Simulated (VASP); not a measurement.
# Band-edge properties of Se, part 7 of 10

The runs below take Se at its given cell and follow the band edges through several levels. The start is a cell from a database of measured crystal structures.

VASP 6.6.1, plane waves and PAW; the level of theory is named at each step.

So far, least gap on mesh and path (eV): step 3 (bands on a dense mesh, PBE) 0.965; step 5 (bands with spin-orbit coupling, PBE, spin-orbit coupling) 0.920; step 8 (bands on the mesh of the strain series, PBE) 0.966; step 10 (bands of the strained cell, strain hydrostatic -0.5 %, PBE) 0.885.

## Step 12: Bands of the strained cell, strain hydrostatic 0.5 %

Level of this step: PBE; plane waves and PAW (Se) (VASP).

File INCAR:

```
SYSTEM = Se
PREC = Accurate
ENCUT = 400
EDIFF = 1E-06
NELM = 100
ISMEAR = 0
SIGMA = 0.02
LREAL = .FALSE.
ALGO = Normal
GGA = PE
NBANDS = 22
LORBIT = 11
LWAVE = .FALSE.
LCHARG = .FALSE.
KPAR = 4
ISIF = 2
```

File POSCAR:

```
Se
1.0
    4.3769459123      0.0000000000      0.0000000000
   -2.1884729562      3.7905463506      0.0000000000
    0.0000000000      0.0000000000      4.9741972500
Se
3
Direct
    0.2305835727      0.0000000000      0.1666666670
    0.0000000000      0.2305835727      0.8333333330
    0.7694164273      0.7694164273      0.5000000000
```

File KPOINTS:

```
Automatic mesh
0
Gamma
8 8 6
0 0 0
```

File KPOINTS_OPT:

```
Line mode
16
Line-mode
Reciprocal
  0.00000000   0.00000000   0.00000000 GAMMA
  0.50000000   0.00000000   0.00000000 M

  0.50000000   0.00000000   0.00000000 M
  0.33333333   0.33333333   0.00000000 K

  0.33333333   0.33333333   0.00000000 K
  0.00000000   0.00000000   0.00000000 GAMMA

  0.00000000   0.00000000   0.00000000 GAMMA
  0.00000000   0.00000000   0.50000000 A

  0.00000000   0.00000000   0.50000000 A
  0.50000000   0.00000000   0.50000000 L

  0.50000000   0.00000000   0.50000000 L
  0.33333333   0.33333333   0.50000000 H

  0.33333333   0.33333333   0.50000000 H
  0.00000000   0.00000000   0.50000000 A

  0.50000000   0.00000000   0.50000000 L
  0.50000000   0.00000000   0.00000000 M

  0.33333333   0.33333333   0.00000000 K
  0.33333333   0.33333333   0.50000000 H
```

Potentials, in the order of the species: Se (PBE family, release 64).

Started as:

```console
$ mpirun -np 4 vasp_std
```

Log:

```text
[... set-up lines as in an earlier step ...]
 entering main loop
       N       E                     dE             d eps       ncg     rms          rms(c)
DAV:   1     0.664231008649E+02    0.66423E+02   -0.59330E+03  2200   0.552E+02
DAV:   2    -0.628403987967E+01   -0.72707E+02   -0.69158E+02  2896   0.117E+02
DAV:   3    -0.105417637466E+02   -0.42577E+01   -0.42208E+01  2758   0.290E+01
DAV:   4    -0.105697610525E+02   -0.27997E-01   -0.27994E-01  2562   0.277E+00
[...]
DAV:  10    -0.104781025351E+02   -0.39050E-04   -0.42431E-05  2598   0.329E-02    0.629E-03
DAV:  11    -0.104781048547E+02   -0.23196E-05   -0.43687E-06  2810   0.100E-02    0.301E-03
DAV:  12    -0.104781050309E+02   -0.17619E-06   -0.99629E-07  2126   0.509E-03
   1 F= -.10478105E+02 E0= -.10478105E+02  d E =-.187030E-14
 Start KPOINTS_OPT (optional k-point list driver)
k-point batch [1-50\144]
       N       E                     dE             ncg
DAV:   1     0.534175649573E+03   -0.14340E+05     2200
DAV:   2    -0.312985777217E+04   -0.36640E+04     2956
DAV:   3    -0.334658684116E+04   -0.21673E+03     2692
DAV:   4    -0.334806715147E+04   -0.14803E+01     2574
DAV:   5    -0.334807425051E+04   -0.70990E-02     2784
DAV:   6    -0.334807431914E+04   -0.68629E-04     2678
DAV:   7    -0.334807431996E+04   -0.82374E-06     2292
[...]
k-point batch [101-144\144]
       N       E                     dE             ncg
DAV:   1     0.356386352403E+04   -0.19171E+05     1936
DAV:   2     0.392274670343E+03   -0.31716E+04     2546
DAV:   3     0.217793272507E+03   -0.17448E+03     2458
DAV:   4     0.216665732242E+03   -0.11275E+01     2292
DAV:   5     0.216659510193E+03   -0.62220E-02     2542
DAV:   6     0.216659447061E+03   -0.63132E-04     2400
DAV:   7     0.216659446294E+03   -0.76713E-06     2090
```

It took 14 s on 4 MPI ranks of Intel Xeon 6975P-C (Granite Rapids), shared host; peak memory 0.87 GiB; 54 s of CPU time.

From OUTCAR (step 12):

```text
  Total        0.3014871      0.3014871      0.9352006     -0.0000000      0.0000000      0.0000000
  in kB        5.8530651      5.8530651     18.1559671     -0.0000000      0.0000000      0.0000000
  external PRESSURE =       9.9540325 kB  Pullay stress =       0.0000000 kB

 POSITION                                       TOTAL-FORCE (eV/Angst)
 -----------------------------------------------------------------------------------
      1.00925      0.00000      0.82903         0.000725      0.000000      0.000000
     -0.50463      0.87404      4.14516        -0.000363      0.000628     -0.000000
      1.68385      2.91651      2.48710        -0.000363     -0.000628     -0.000000
 -----------------------------------------------------------------------------------
    total drift:                               -0.000001     -0.000000      0.000000

  FREE ENERGIE OF THE ION-ELECTRON SYSTEM (eV)
  ---------------------------------------------------
  free  energy   TOTEN  =       -10.4781050309 eV

  energy  without entropy=      -10.4781050309  energy(sigma->0) =      -10.47810503

[... 2 parts as in an earlier step ...]

[... 1 further part left out ...]
[key lines of the parts left out:]
E-fermi :   2.6960
```

Electronic bands along the path, in eV, zero at the valence-band top; v1 is the highest filled band, c1 the lowest empty one:

| point | v4 | v3 | v2 | v1 | c1 | c2 | c3 | c4 |
| --- | --- | --- | --- | --- | --- | --- | --- | --- |
| Γ | -3.73 | -1.97 | -1.97 | -0.44 | 1.74 | 1.74 | 1.98 | 6.21 |
| 0.47 of the way | -3.58 | -1.93 | -1.55 | -0.77 | 1.71 | 1.81 | 2.49 | 5.98 |
| M | -3.44 | -2.88 | -1.68 | -0.98 | 1.80 | 2.12 | 3.93 | 5.19 |
| 0.47 of the way | -3.24 | -2.85 | -2.01 | -1.33 | 2.18 | 2.63 | 3.74 | 5.58 |
| K | -2.79 | -2.79 | -2.72 | -1.66 | 2.94 | 2.94 | 3.52 | 5.90 |
| 0.47 of the way | -3.41 | -2.14 | -1.69 | -1.09 | 2.02 | 2.18 | 2.73 | 5.79 |
| Γ | -3.73 | -1.97 | -1.97 | -0.44 | 1.74 | 1.74 | 1.98 | 6.21 |
| 0.47 of the way | -3.43 | -1.94 | -1.54 | -0.79 | 1.35 | 1.45 | 1.56 | 6.75 |
| A | -3.32 | -1.53 | -1.53 | -1.10 | 1.06 | 1.06 | 1.21 | 6.33 |
| 0.53 of the way | -3.85 | -1.77 | -1.27 | -0.96 | 1.60 | 1.96 | 2.50 | 6.43 |
| L | -4.17 | -1.96 | -1.38 | 0.00 | 1.63 | 2.62 | 2.79 | 6.27 |
| 0.53 of the way | -4.61 | -1.13 | -1.09 | -0.03 | 1.35 | 2.52 | 2.67 | 6.44 |
| H | -4.90 | -0.91 | -0.23 | -0.23 | 0.98 | 2.52 | 2.52 | 6.73 |
| 0.53 of the way | -3.99 | -1.38 | -1.27 | -1.10 | 1.37 | 2.12 | 2.50 | 6.37 |
| A | -3.32 | -1.53 | -1.53 | -1.10 | 1.06 | 1.06 | 1.21 | 6.33 |
| jump to L | -4.17 | -1.96 | -1.38 | 0.00 | 1.63 | 2.62 | 2.79 | 6.27 |
| 0.53 of the way | -3.67 | -1.98 | -1.79 | -0.85 | 1.77 | 2.40 | 3.41 | 5.89 |
| M | -3.44 | -2.88 | -1.68 | -0.98 | 1.80 | 2.12 | 3.93 | 5.19 |
| jump to K | -2.79 | -2.79 | -2.72 | -1.66 | 2.94 | 2.94 | 3.52 | 5.90 |
| 0.47 of the way | -3.74 | -2.43 | -1.50 | -0.69 | 2.24 | 3.01 | 3.02 | 6.66 |
| H | -4.90 | -0.91 | -0.23 | -0.23 | 0.98 | 2.52 | 2.52 | 6.73 |

For the least gap on mesh and path, step 8 gave 0.966 eV; this run, with strain hydrostatic 0.5 %, gives 0.978 eV.

## Step 13: Strained cell, atoms relaxed, strain along x -0.5 %

INCAR, as its differences from that of step 12:

```diff
@@ -10,3 +10,3 @@
 GGA = PE
-NBANDS = 22
+NBANDS = 15
 LORBIT = 11
@@ -15,2 +15,5 @@
 KPAR = 4
+IBRION = 2
+NSW = 30
 ISIF = 2
+EDIFFG = -0.003
```

File POSCAR:

```
Se
1.0
    4.3333942117      0.0000000000      0.0000000000
   -2.1666971058      3.7716879110      0.0000000000
    0.0000000000      0.0000000000      4.9494500000
Se
3
Direct
    0.2329604053      0.0000000000      0.1666666670
    0.0000000000      0.2329604053      0.8333333330
    0.7670395947      0.7670395947      0.5000000000
```

KPOINTS is that of step 12.

Started as:

```console
$ mpirun -np 4 vasp_std
```

Log:

```text
[... set-up lines as in an earlier step ...]
 entering main loop
       N       E                     dE             d eps       ncg     rms          rms(c)
DAV:   1     0.727254582004E+02    0.72725E+02   -0.63292E+03  3420   0.811E+02
DAV:   2    -0.603662096585E+01   -0.78762E+02   -0.75453E+02  4545   0.149E+02
DAV:   3    -0.105245087829E+02   -0.44879E+01   -0.44727E+01  4050   0.408E+01
DAV:   4    -0.105555945980E+02   -0.31086E-01   -0.31078E-01  4673   0.407E+00
[...]
DAV:  10    -0.104666530363E+02   -0.34519E-04   -0.50273E-05  4197   0.490E-02    0.756E-03
DAV:  11    -0.104666561001E+02   -0.30638E-05   -0.77848E-06  4736   0.172E-02    0.358E-03
DAV:  12    -0.104666559258E+02    0.17434E-06   -0.15990E-06  3292   0.841E-03
   1 F= -.10466656E+02 E0= -.10466656E+02  d E =-.104667E+02
[... from here on, the cycles between the ionic steps are left out ...]
   2 F= -.10466872E+02 E0= -.10466872E+02  d E =-.216209E-03
   3 F= -.10466897E+02 E0= -.10466897E+02  d E =-.241249E-03
   4 F= -.10466901E+02 E0= -.10466901E+02  d E =-.244667E-03
   5 F= -.10466901E+02 E0= -.10466901E+02  d E =-.244811E-03
   6 F= -.10466906E+02 E0= -.10466906E+02  d E =-.506380E-05
   7 F= -.10466911E+02 E0= -.10466911E+02  d E =-.101911E-04
[...]
reached required accuracy - stopping structural energy minimisation
```

The job ended after 21 s (4 MPI ranks; peak memory 0.82 GiB).

OUTCAR, selected parts (step 13):

```text
  Total        0.4335161      0.4054335      1.2345444      0.0000000     -0.0179650     -0.0000000
  in kB        8.5860804      8.0298857     24.4509878      0.0000000     -0.3558084     -0.0000000
  external PRESSURE =      13.6889846 kB  Pullay stress =       0.0000000 kB

 POSITION                                       TOTAL-FORCE (eV/Angst)
 -----------------------------------------------------------------------------------
      1.01486      0.00000      0.82491         0.000711      0.000000      0.000000
      3.82597      0.87922      4.12397        -0.000356      0.000647     -0.000758
      1.65927      2.89247      2.47530        -0.000356     -0.000647      0.000758
 -----------------------------------------------------------------------------------
    total drift:                                0.000443      0.000002     -0.000001

  FREE ENERGIE OF THE ION-ELECTRON SYSTEM (eV)
  ---------------------------------------------------
  free  energy   TOTEN  =       -10.4669109279 eV

  energy  without entropy=      -10.4669109279  energy(sigma->0) =      -10.46691093

[... 1 part as in an earlier step ...]

[... 3 further parts left out ...]
[key lines of the parts left out:]
E-fermi :   2.9158
```

The run keeps the 2 symmetry operations of its start, so it cannot find a distortion of lower symmetry.

The steps of the relaxation:

| step | energy less that of the first step (eV) | largest force (eV/Å) |
| --- | --- | --- |
| 1 | 0.0000 | 0.0595 |
| 2 | -0.0002 | 0.0232 |
| 3 | -0.0002 | 0.0104 |
| 4 | -0.0002 | 0.0070 |
| 5 | -0.0002 | 0.0065 |
| 6 | -0.0002 | 0.0047 |
| 7 | -0.0003 | 0.0011 |

The relaxed structure:

```cif
data_structure
_symmetry_space_group_name_H-M 'P 1'
_symmetry_Int_Tables_number 1
_cell_length_a 4.3334
_cell_length_b 4.3497
_cell_length_c 4.9494
_cell_angle_alpha 90.000
_cell_angle_beta 90.000
_cell_angle_gamma 119.876
_cell_volume 80.89
loop_
_atom_site_label
_atom_site_type_symbol
_atom_site_fract_x
_atom_site_fract_y
_atom_site_fract_z
_atom_site_occupancy
Se1 Se 0.23419 0.00000 0.16667 1
Se2 Se 0.99946 0.23311 0.83322 1
Se3 Se 0.76635 0.76689 0.50012 1
```

From the first step to the last the energy fell by 0.000 eV, and the largest move was 0.005 Å (Se1).

## Step 14: Bands of the strained cell, strain along x -0.5 %

INCAR, as its differences from that of step 13:

```diff
@@ -10,3 +10,3 @@
 GGA = PE
-NBANDS = 15
+NBANDS = 22
 LORBIT = 11
@@ -15,5 +15,2 @@
 KPAR = 4
-IBRION = 2
-NSW = 30
 ISIF = 2
-EDIFFG = -0.003
```

File POSCAR:

```
Se
1.0
    4.3333942117      0.0000000000      0.0000000000
   -2.1666971058      3.7716879110      0.0000000000
    0.0000000000      0.0000000000      4.9494500000
Se
3
Direct
    0.2341947573      0.0000000000      0.1666666670
    0.9994581691      0.2331110954      0.8332174037
    0.7663470736      0.7668889046      0.5001159293
```

KPOINTS is that of step 13.

File KPOINTS_OPT:

```
Line mode
16
Line-mode
Reciprocal
  0.00000000   0.00000000   0.00000000 GAMMA
 -0.66500417   0.33250208   0.00000000 X

 -0.66500417   0.33250208   0.00000000 X
 -0.50000000   0.00000000   0.00000000 S

 -0.50000000   0.00000000   0.00000000 S
 -0.50000000   0.00000000   0.50000000 R

 -0.50000000   0.00000000   0.50000000 R
 -0.66500417   0.33250208   0.50000000 A

 -0.66500417   0.33250208   0.50000000 A
  0.00000000   0.00000000   0.50000000 Z

  0.00000000   0.00000000   0.50000000 Z
  0.00000000   0.00000000   0.00000000 GAMMA

  0.00000000   0.00000000   0.00000000 GAMMA
  0.00000000  -0.50000000   0.00000000 Y

  0.00000000  -0.50000000   0.00000000 Y
 -0.33499583  -0.33250208   0.00000000 X1

 -0.33499583  -0.33250208   0.00000000 X1
 -0.33499583  -0.33250208   0.50000000 A1

 -0.33499583  -0.33250208   0.50000000 A1
  0.00000000  -0.50000000   0.50000000 T

  0.00000000  -0.50000000   0.50000000 T
  0.00000000  -0.50000000   0.00000000 Y

  0.00000000   0.00000000   0.50000000 Z
  0.00000000  -0.50000000   0.50000000 T
```

Started as:

```console
$ mpirun -np 4 vasp_std
```

Log:

```text
[... set-up lines as in an earlier step ...]
 entering main loop
       N       E                     dE             d eps       ncg     rms          rms(c)
DAV:   1     0.658979247053E+02    0.65898E+02   -0.59366E+03  5016   0.552E+02
DAV:   2    -0.640916862373E+01   -0.72307E+02   -0.68738E+02  6458   0.117E+02
DAV:   3    -0.105298101874E+02   -0.41206E+01   -0.40856E+01  6308   0.286E+01
DAV:   4    -0.105555769424E+02   -0.25767E-01   -0.25764E-01  5898   0.269E+00
[...]
DAV:  10    -0.104669086010E+02   -0.37826E-04   -0.40077E-05  5900   0.321E-02    0.615E-03
DAV:  11    -0.104669108319E+02   -0.22309E-05   -0.41178E-06  6548   0.980E-03    0.294E-03
DAV:  12    -0.104669109993E+02   -0.16736E-06   -0.94502E-07  4802   0.496E-03
   1 F= -.10466911E+02 E0= -.10466911E+02  d E =-.116397E-32
 Start KPOINTS_OPT (optional k-point list driver)
k-point batch [1-114\192]
       N       E                     dE             ncg
DAV:   1     0.152892592819E+04   -0.38483E+05     5016
DAV:   2    -0.672979908422E+04   -0.82587E+04     6622
DAV:   3    -0.720283334531E+04   -0.47303E+03     6212
DAV:   4    -0.720583314976E+04   -0.29998E+01     5864
DAV:   5    -0.720584810054E+04   -0.14951E-01     6404
DAV:   6    -0.720584824274E+04   -0.14220E-03     6032
DAV:   7    -0.720584824439E+04   -0.16525E-05     5416
DAV:   8    -0.720584824459E+04   -0.19797E-06     4026
k-point batch [115-192\192]
       N       E                     dE             ncg
DAV:   1     0.715769887518E+04   -0.35366E+05     3432
DAV:   2     0.164830499800E+04   -0.55094E+04     4552
DAV:   3     0.134185315700E+04   -0.30645E+03     4394
DAV:   4     0.133991379339E+04   -0.19394E+01     4128
DAV:   5     0.133990327784E+04   -0.10516E-01     4502
DAV:   6     0.133990317257E+04   -0.10528E-03     4242
DAV:   7     0.133990317133E+04   -0.12400E-05     3806
DAV:   8     0.133990317117E+04   -0.15093E-06     2882
```

It took 19 s on 4 MPI ranks; peak memory 1.1 GiB.

OUTCAR, selected parts (step 14):

```text
  Total        0.4322588      0.4058138      1.2342716      0.0000000     -0.0179812     -0.0000000
  in kB        8.5611782      8.0374176     24.4455839      0.0000000     -0.3561308     -0.0000000
  external PRESSURE =      13.6813932 kB  Pullay stress =       0.0000000 kB

 POSITION                                       TOTAL-FORCE (eV/Angst)
 -----------------------------------------------------------------------------------
      1.01486      0.00000      0.82491         0.000852      0.000000      0.000000
      3.82597      0.87922      4.12397        -0.000426      0.001067     -0.000912
      1.65927      2.89247      2.47530        -0.000426     -0.001067      0.000912
 -----------------------------------------------------------------------------------
    total drift:                               -0.000052      0.000002     -0.000001

  FREE ENERGIE OF THE ION-ELECTRON SYSTEM (eV)
  ---------------------------------------------------
  free  energy   TOTEN  =       -10.4669109993 eV

  energy  without entropy=      -10.4669109993  energy(sigma->0) =      -10.46691100

[... 1 part as in an earlier step ...]

[... 2 further parts left out ...]
[key lines of the parts left out:]
E-fermi :   2.9724
```

Electronic bands along the path, in eV, zero at the valence-band top; v1 is the highest filled band, c1 the lowest empty one:

| point | v4 | v3 | v2 | v1 | c1 | c2 | c3 | c4 |
| --- | --- | --- | --- | --- | --- | --- | --- | --- |
| Γ | -3.76 | -2.02 | -2.02 | -0.49 | 1.68 | 1.69 | 1.89 | 6.29 |
| 0.47 of the way | -3.52 | -2.09 | -1.58 | -1.02 | 1.89 | 1.91 | 2.49 | 5.78 |
| X | -2.87 | -2.86 | -2.80 | -1.77 | 2.93 | 2.96 | 3.51 | 5.84 |
| 0.47 of the way | -3.29 | -2.93 | -2.14 | -1.49 | 2.24 | 2.70 | 3.71 | 5.56 |
| S | -3.56 | -2.97 | -1.69 | -1.02 | 1.73 | 2.03 | 3.95 | 5.05 |
| 0.47 of the way | -3.78 | -2.02 | -1.85 | -0.92 | 1.73 | 2.37 | 3.41 | 5.80 |
| R | -4.25 | -2.08 | -1.47 | 0.00 | 1.65 | 2.61 | 2.75 | 6.24 |
| 0.47 of the way | -4.64 | -1.37 | -1.19 | -0.03 | 1.43 | 2.50 | 2.64 | 6.37 |
| A | -5.03 | -0.92 | -0.25 | -0.23 | 0.97 | 2.45 | 2.46 | 6.74 |
| 0.53 of the way | -4.06 | -1.46 | -1.36 | -1.15 | 1.31 | 2.12 | 2.48 | 6.31 |
| Z | -3.36 | -1.60 | -1.59 | -1.15 | 0.96 | 0.96 | 1.16 | 6.28 |
| 0.47 of the way | -3.41 | -1.98 | -1.50 | -0.93 | 1.19 | 1.35 | 1.37 | 6.59 |
| Γ | -3.76 | -2.02 | -2.02 | -0.49 | 1.68 | 1.69 | 1.89 | 6.29 |
| 0.53 of the way | -3.69 | -2.01 | -1.60 | -0.86 | 1.68 | 1.80 | 2.62 | 5.71 |
| Y | -3.56 | -2.96 | -1.67 | -1.01 | 1.75 | 2.02 | 3.94 | 5.05 |
| 0.53 of the way | -3.29 | -2.93 | -2.13 | -1.49 | 2.26 | 2.71 | 3.69 | 5.57 |
| X1 | -2.87 | -2.86 | -2.80 | -1.77 | 2.93 | 2.96 | 3.51 | 5.84 |
| 0.47 of the way | -3.86 | -2.49 | -1.54 | -0.75 | 2.25 | 2.98 | 2.99 | 6.61 |
| A1 | -5.03 | -0.92 | -0.25 | -0.23 | 0.97 | 2.45 | 2.46 | 6.74 |
| 0.53 of the way | -4.65 | -1.35 | -1.18 | -0.03 | 1.43 | 2.50 | 2.64 | 6.39 |
| T | -4.24 | -2.09 | -1.47 | -0.01 | 1.65 | 2.60 | 2.75 | 6.26 |
| 0.53 of the way | -3.78 | -2.01 | -1.83 | -0.92 | 1.73 | 2.37 | 3.40 | 5.79 |
| Y | -3.56 | -2.96 | -1.67 | -1.01 | 1.75 | 2.02 | 3.94 | 5.05 |
| jump to Z | -3.36 | -1.60 | -1.59 | -1.15 | 0.96 | 0.96 | 1.16 | 6.28 |
| 0.47 of the way | -3.82 | -1.83 | -1.33 | -1.16 | 1.49 | 1.78 | 2.31 | 6.43 |
| T | -4.24 | -2.09 | -1.47 | -0.01 | 1.65 | 2.60 | 2.75 | 6.26 |

The path shows an indirect gap of 0.95 eV (valence top at R, conduction bottom between Z and Γ). The least direct gap is 1.18 eV.

(Part 7 of 10 ends here.)

[Lines on the potential files, build, host, timing and source positions are cut from VASP's logs without a mark.]

[Logs are printed without paths, hosts, clocks, repeated set-up lines and the standing remarks that a program may print on its own settings, such as how far it seeks lower states.]

[Hosts, paths, dates, database ids (printed as entryN), source tags and the programs' standing remarks are cut or masked in the printed files.]

[In band tables of VASP the shares of atoms and orbitals are scaled to a sum of 1 inside the atoms' spheres.]
